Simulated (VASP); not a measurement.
ReOs, 2 atoms in the cell. It takes space group P-6m2 (No. 187, hexagonal). Conventional cell: a = 2.874 Å, b = 2.874 Å, c = 4.630 Å, α = 90.00°, β = 90.00°, γ = 120.00°. Re (site symmetry -6m2) has 6 Os at 2.85 Å and 6 Re at 2.87 Å as nearest neighbours. Around Os (site symmetry -6m2) lie 6 Re at 2.85 Å and 6 Os at 2.87 Å. The cell comes from a database or a generator and needn't be the stable form of this composition. The cell isn't the ideal one: Pt replaced by Os, lengths x 1.017, strained and moved within the space group.

```yaml
Program: VASP 6.6.1
Task: single point
Functional: PBE
Potentials_or_basis: VASP PAW PBE potentials, release 64 (Re, Os)
Cutoff: 520 eV
k_mesh: 18 × 18 × 10
Occupations: gaussian, width 0.1 eV
Spin: no spin polarisation
Dipole_correction: no
Further_INCAR_settings: ALGO = Normal; EDIFF = 1e-07; NBANDS = 14
```

Potentials or basis: VASP PAW PBE potentials, release 64 (Re, Os).

Command:

```console
$ cat potpaw_PBE.64/Re/POTCAR potpaw_PBE.64/Os/POTCAR > POTCAR
$ mpirun -np 1 vasp_std > vasp.out
```

Hardware: 1 thread of Intel(R) Xeon(R) 6975P-C (Granite Rapids), with other jobs on the host.

Problem. How long does it take, and how much memory?

Solution. Run time: 40 s on 1 thread of Intel(R) Xeon(R) 6975P-C (Granite Rapids), with other jobs on the host, peak memory 0.25 GiB. Counts: scf iterations 15, k points 222.
